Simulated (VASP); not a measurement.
# SrTl (Pm-3m) in VASP: relaxation of the atoms with r2SCAN

Aim: the relaxation of the atoms of SrTl with r2SCAN.

Everything below comes from runs of VASP 6.6.1. Logs are shortened: lines on timing, memory, paths and dates and some standing lists are left out, and cuts for length are marked.

### Step 1. The cell of the first run

Symmetry: Pm-3m, No. 221, cubic system. The conventional cell has a = 4.011 Å, b = 4.011 Å, c = 4.011 Å, α = 90.00°, β = 90.00°, γ = 90.00°. Sr (site symmetry m-3m) has 8 Tl at 3.47 Å and 6 Sr at 4.01 Å within 4.6 Å. Within 4.6 Å of Tl (site symmetry m-3m) lie 8 Sr at 3.47 Å and 6 Tl at 4.01 Å.

### Step 2. Relaxation of the atoms, r2SCAN

The input, POSCAR:

```
SrTl
1.0
    4.0109781500      0.0000000000      0.0000000000
    0.0000000000      4.0109781500      0.0000000000
    0.0000000000      0.0000000000      4.0109781500
Sr Tl
1 1
Direct
    0.0000000000      0.0000000000      0.0000000000
    0.5000000000      0.5000000000      0.5000000000
```

The input, INCAR.step1:

```
SYSTEM = SrTl
PREC     = Accurate       ! precision mode
ENCUT    = 520            ! plane-wave cutoff, eV
ISMEAR   = -1             ! smearing method
SIGMA    = 0.1            ! smearing width, eV
LREAL    = .FALSE.        ! projectors in reciprocal space
LASPH    = .TRUE.         ! aspherical terms in the spheres
NELM     = 100            ! most SCF steps
GGA      = PE             ! functional
ALGO     = Normal         ! electronic algorithm
EDIFF    = 1E-4           ! SCF threshold, eV
LWAVE    = .TRUE.         ! write WAVECAR
LCHARG   = .FALSE.        ! write CHGCAR
```

The input, INCAR.step2:

```
SYSTEM = SrTl
PREC     = Accurate       ! precision mode
ENCUT    = 520            ! plane-wave cutoff, eV
EDIFF    = 1E-6           ! SCF threshold, eV
ISMEAR   = -1             ! smearing method
SIGMA    = 0.1            ! smearing width, eV
LREAL    = .FALSE.        ! projectors in reciprocal space
LASPH    = .TRUE.         ! aspherical terms in the spheres
NELM     = 100            ! most SCF steps
ALGO     = Normal         ! electronic algorithm
ISIF     = 2              ! what is computed and relaxed
LWAVE    = .FALSE.        ! write WAVECAR
LCHARG   = .FALSE.        ! write CHGCAR
METAGGA  = R2SCAN         ! meta-GGA
LMIXTAU  = .TRUE.       
IBRION   = 2              ! ionic algorithm
NSW      = 50             ! ionic steps
EDIFFG   = -0.01          ! ionic threshold
ISTART   = 1
```

The input, KPOINTS:

```
Automatic mesh
0
G
  8 8 8
  0 0 0
```

Potentials or basis: VASP PAW PBE potentials, release 64 (Sr_sv, Tl_d).

Started as:

```bash
> cat potpaw_PBE.64/Sr_sv/POTCAR potpaw_PBE.64/Tl_d/POTCAR > POTCAR
> cp INCAR.step1 INCAR
> mpirun -np 1 vasp_std > vasp.out
> cp INCAR.step2 INCAR
> mpirun -np 1 vasp_std > vasp.out
```

OUTCAR:

```text
SYSTEM = SrTl
   PREC = Accurate
   ENCUT = 520
   EDIFF = 1E-6
   ISMEAR = -1
   LREAL = .FALSE.
   LASPH = .TRUE.
   NELM = 100
   ISIF = 2
   METAGGA = R2SCAN
   IBRION = 2
   NSW = 50
   EDIFFG = -0.01
   ISTART = 1

 ion  position               nearest neighbor table
   1  0.000  0.000  0.000-   2 3.47   2 3.47   2 3.47   2 3.47   2 3.47   2 3.47   2 3.47   2 3.47

   2  0.500  0.500  0.500-   1 3.47   1 3.47   1 3.47   1 3.47   1 3.47   1 3.47   1 3.47   1 3.47

  LATTYP: Found a simple cubic cell.
 ALAT       =     4.0109781500

  Lattice vectors:

 A1 = (   4.0109781500,   0.0000000000,   0.0000000000)
 A2 = (   0.0000000000,   4.0109781500,   0.0000000000)
 A3 = (   0.0000000000,   0.0000000000,   4.0109781500)

Analysis of symmetry for initial positions (statically):
=====================================================================
 Subroutine PRICEL returns:
 Original cell was already a primitive cell.

 Routine SETGRP: Setting up the symmetry group for a
 simple cubic supercell.

 Subroutine GETGRP returns: Found 48 space group operations
 (whereof 48 operations were pure point group operations)
 out of a pool of 48 trial point group operations.

The static configuration has the point symmetry O_h .

Analysis of symmetry for dynamics (positions and initial velocities):
=====================================================================
 Subroutine PRICEL returns:
 Original cell was already a primitive cell.

 Routine SETGRP: Setting up the symmetry group for a
 simple cubic supercell.

 Subroutine GETGRP returns: Found 48 space group operations
 (whereof 48 operations were pure point group operations)
 out of a pool of 48 trial point group operations.

The dynamic configuration has the point symmetry O_h .

 Subroutine INISYM returns: Found 48 space group operations
 (whereof 48 operations are pure point group operations),
 and found     1 'primitive' translations

----------------------------------------------------------------------------------------

                                     Primitive cell

  volume of cell :      64.5284

  direct lattice vectors                    reciprocal lattice vectors
     4.010978150  0.000000000  0.000000000     0.249315744  0.000000000  0.000000000
     0.000000000  4.010978150  0.000000000     0.000000000  0.249315744  0.000000000
     0.000000000  0.000000000  4.010978150     0.000000000  0.000000000  0.249315744

  length of vectors
     4.010978150  4.010978150  4.010978150     0.249315744  0.249315744  0.249315744

  position of ions in fractional coordinates (direct lattice)
     0.000000000  0.000000000  0.000000000
     0.500000000  0.500000000  0.500000000

  ion indices of the primitive-cell ions
   primitive index   ion index
                 1           1
                 2           2

----------------------------------------------------------------------------------------

 KPOINTS: Automatic mesh

Automatic generation of k-mesh.
 Grid dimensions read from file:
 generate k-points for:    8    8    8

 Generating k-lattice:

  Cartesian coordinates                     Fractional coordinates (reciprocal lattice)
     0.031164468  0.000000000  0.000000000     0.125000000  0.000000000  0.000000000
     0.000000000  0.031164468  0.000000000     0.000000000  0.125000000  0.000000000
     0.000000000  0.000000000  0.031164468     0.000000000  0.000000000  0.125000000

  Length of vectors
     0.031164468  0.031164468  0.031164468

  Shift w.r.t. Gamma in fractional coordinates (k-lattice)
     0.000000000  0.000000000  0.000000000

 Subroutine IBZKPT returns following result:
 ===========================================

 Found     35 irreducible k-points:

 Following reciprocal coordinates:
            Coordinates               Weight
  0.000000  0.000000  0.000000      1.000000
  0.125000  0.000000  0.000000      6.000000
  0.250000  0.000000  0.000000      6.000000
  0.375000  0.000000  0.000000      6.000000
  0.500000  0.000000  0.000000      3.000000
  0.125000  0.125000  0.000000     12.000000
[... 16 lines left out ...]
  0.375000  0.375000  0.125000     24.000000
  0.500000  0.375000  0.125000     24.000000
 [... further k-points ...]
   k-points           NKPTS =     35   k-points in BZ     NKDIM =     35   number of bands    NBANDS=     15
   number of dos      NEDOS =    301   number of ions     NIONS =      2
   total plane-waves  NPLWV =  27000
   dimension x,y,z NGX =    30 NGY =   30 NGZ =   30
   dimension x,y,z NGXF=    60 NGYF=   60 NGZF=   60
   ions per type =               1   1
   NGX,Y,Z   is equivalent  to a cutoff of  12.43, 12.43, 12.43 a.u.
   NGXF,Y,Z  is equivalent  to a cutoff of  24.87, 24.87, 24.87 a.u.
 SYSTEM =  SrTl
   PREC   = accura    normal or accurate (medium, high low for compatibility)
   ISTART =      1    job   : 0-new  1-cont  2-samecut
   ICHARG =      0    charge: 1-file 2-atom 10-const
   ISPIN  =      1    spin polarized calculation?
   LNONCOLLINEAR =      F non collinear calculations
   LSORBIT =      F    spin-orbit coupling
   LASPH  =      T    aspherical Exc in radial PAW
   ENCUT  =  520.0 eV  38.22 Ry    6.18 a.u.   7.46  7.46  7.46*2*pi/ulx,y,z
   NELM   =    100;   NELMIN=  2; NELMDL=  0     # of ELM steps
   EDIFF  = 0.1E-05   stopping-criterion for ELM
   LREAL  =      F    real-space projection
   EDIFFG = -.1E-01   stopping-criterion for IOM
   NSW    =     50    number of steps for IOM
   IBRION =      2    ionic relax: 0-MD 1-quasi-New 2-CG
   NFREE  =      1    steps in history (QN), initial steepest desc. (CG)
   ISIF   =      2    stress and relaxation
   ISYM   =      2    0-nonsym 1-usesym 2-fastsym
   POTIM  = 0.5000    time-step for ionic-motion
   TEBEG  =    0.0;   TEEND  =   0.0 temperature during run
   PSTRESS=    0.0 pullay stress
   NELECT =      23.0000    total number of electrons
   NUPDOWN=      -1.0000    fix difference up-down
   EMIN   =  10.00;   EMAX   =-10.00  energy-range for DOS
   EFERMI =   0.00;   METHOD = LEGACY
   ISMEAR =    -1;   SIGMA  =   0.10  broadening in eV -4-tet -1-fermi 0-gaus
   EFERMI_NEDOS =   21; number of points for ismear=-14 and -15
   IALGO  =     38    algorithm
   IMIX   =      4    mixing-type and parameters
     AMIX     =   0.40;   BMIX     =  1.00
     AMIX_MAG =   1.60;   BMIX_MAG =  1.00
  volume/ion in A,a.u.               =      32.26       217.73
  Fermi-wavevector in a.u.,A,eV,Ry     =   1.160737  2.193475 18.331269  1.347310
  Thomas-Fermi vector in A             =   2.297316
   LORBIT       =      0    0 simple, 1 ext, 2 COOP (PROOUT), +10 PAW based schemes
   METAGGA = R2SCAN    functional components
   LHFCALC =     F    Hartree Fock is set to
   AEXX    =    0.0000 exact exchange contribution
   IVDW    =     0    specifies the selected vdW correction
   LEPSILON=     F    determine dielectric tensor
   LRPA    =     F    only Hartree local field effects (RPA)
 conjugate gradient relaxation of ions
 non-spin polarized calculation
  energy-cutoff  :      520.00
  volume of cell :       64.53
 maximum number of plane-waves:      1763
 NGX is ok and might be reduce to    30
   NGX = 15   NGY = 15   NGZ = 15

 number of electron      23.0000010 magnetization

 Free energy of the ion-electron system (eV)
  ---------------------------------------------------
  ext. energy  EPLUGINS =         0.00000000
  ---------------------------------------------------
  free energy    TOTEN  =       -69.32534681 eV

  energy without entropy =      -69.28389154  energy(sigma->0) =      -69.30461918

 E-fermi :   4.5451     XC(G=0):  -9.9830

 val. band max:        4.4571647460   @ k =   0.2500   0.2500   0.0000
 cond. band min:       4.5961837481   @ k =   0.3750   0.2500   0.1250
 fundamental gap:      0.1390190021
 Fermi energy:         4.5450917186

 k-point     1 :       0.0000    0.0000    0.0000
  band No.  band energies     occupation
      1     -32.6901      2.00000
      2     -14.0249      2.00000
      3     -14.0249      2.00000
      4     -14.0249      2.00000
      5      -7.4095      2.00000
      6      -7.4095      2.00000
      7      -7.2677      2.00000
      8      -7.2677      2.00000
      9      -7.2677      2.00000
     10      -3.8225      2.00000
     11       6.0723      0.00000
     12       6.0723      0.00000
     13       7.6100      0.00000
     14       7.6100      0.00000
     15       7.6100      0.00000

 k-point     2 :       0.1250    0.0000    0.0000
  band No.  band energies     occupation
      1     -32.6883      2.00000
      2     -14.0607      2.00000
      3     -14.0229      2.00000
      4     -14.0229      2.00000
      5      -7.4067      2.00000
      6      -7.3826      2.00000
      7      -7.2719      2.00000
      8      -7.2719      2.00000
      9      -7.2664      2.00000
     10      -3.6573      2.00000
     11       5.2814      0.00127
     12       6.1272      0.00000
     13       7.3474      0.00000
     14       7.3474      0.00000
     15       7.5487      0.00000

 k-point     3 :       0.2500    0.0000    0.0000
  band No.  band energies     occupation
      1     -32.6841      2.00000
      2     -14.1455      2.00000
      3     -14.0180      2.00000
      4     -14.0180      2.00000
      5      -7.3999      2.00000
      6      -7.3180      2.00000
      7      -7.2819      2.00000
      8      -7.2819      2.00000
      9      -7.2629      2.00000
     10      -3.1950      2.00000
     11       3.6191      1.99981
     12       6.2713      0.00000
     13       6.8608      0.00000
     14       6.8608      0.00000
     15       8.2846      0.00000
[... 343 lines left out ...]
 k-point    23 :       0.3750    0.3750    0.1250
  band No.  band energies     occupation
      1     -32.6685      2.00000
      2     -14.1878      2.00000
      3     -14.1796      2.00000
      4     -14.0220      2.00000
      5      -7.3724      2.00000
      6      -7.3215      2.00000
      7      -7.3134      2.00000
      8      -7.3001      2.00000
      9      -7.1623      2.00000
     10      -1.8628      2.00000
     11       3.3454      1.99999
     12       3.7430      1.99934
     13       6.6518      0.00000
     14       7.0638      0.00000
     15       8.7011      0.00000

 k-point    24 :       0.5000    0.3750    0.1250
  band No.  band energies     occupation
      1     -32.6668      2.00000
      2     -14.2128      2.00000
      3     -14.1772      2.00000
      4     -14.0183      2.00000
      5      -7.3837      2.00000
      6      -7.3248      2.00000
      7      -7.3212      2.00000
      8      -7.2960      2.00000
      9      -7.1401      2.00000
     10      -1.7136      2.00000
     11       3.1116      2.00000
     12       3.8461      1.99816
     13       6.6024      0.00000
     14       7.1448      0.00000
     15       8.6683      0.00000

 [... further k-points ...]
[... 5 lines left out ...]
  --------------------------------------------------------------------------------------
  -------------------------------------------------------------------------------------
  Total        0.5501601      0.5501601      0.5501601     -0.0000000     -0.0000000      0.0000000
  in kB       13.6599401     13.6599401     13.6599401     -0.0000000     -0.0000000      0.0000000
  external PRESSURE =      13.6599401 kB  Pullay stress =       0.0000000 kB

 VOLUME and BASIS-vectors are now :
 -----------------------------------------------------------------------------
  energy-cutoff  :      520.00
  volume of cell :       64.53
      direct lattice vectors                 reciprocal lattice vectors
     4.010978150  0.000000000  0.000000000     0.249315744  0.000000000  0.000000000
     0.000000000  4.010978150  0.000000000     0.000000000  0.249315744  0.000000000
     0.000000000  0.000000000  4.010978150     0.000000000  0.000000000  0.249315744

 POSITION                                       TOTAL-FORCE (eV/Angst)
 -----------------------------------------------------------------------------------
      0.00000      0.00000      0.00000         0.000000      0.000000      0.000000
      2.00549      2.00549      2.00549         0.000000      0.000000      0.000000
 -----------------------------------------------------------------------------------
    total drift:                                0.000000      0.000000      0.000000

  FREE ENERGIE OF THE ION-ELECTRON SYSTEM (eV)
  ---------------------------------------------------
  free  energy   TOTEN  =       -69.3253468129 eV

  energy  without entropy=      -69.2838915421  energy(sigma->0) =      -69.30461918

 reached required accuracy - stopping structural energy minimisation
```

Run time: 1.9 min. Hardware: 1 thread of Intel Xeon Platinum 8375C at 2.90GHz (Ice Lake), shared host; peak memory 0.19 GiB.

What came out:

```yaml
Free_energy: -69.3253 eV
Pressure_after_relaxing: 1.4 GPa
Band_gap_on_the_k_mesh: zero (an odd number of electrons rules out a gap without spin polarisation)
```

Final structure:
```yaml
crystal:
  lattice:
    - [4.01098, 0.00000, 0.00000]
    - [0.00000, 4.01098, 0.00000]
    - [0.00000, 0.00000, 4.01098]
  atoms:
    - { symbol: Sr, position: [0.00000, 0.00000, 0.00000] }
    - { symbol: Tl, position: [0.50000, 0.50000, 0.50000] }
```

Caveat: the relaxation stopped at its first step, so nothing moved; the PAW data sets were made with another functional, which shifts forces and pressure a little; spin-orbit coupling is left out, which moves the levels of the heavy elements.

The gap in the log of VASP goes by the Fermi energy; the results here count the filled bands.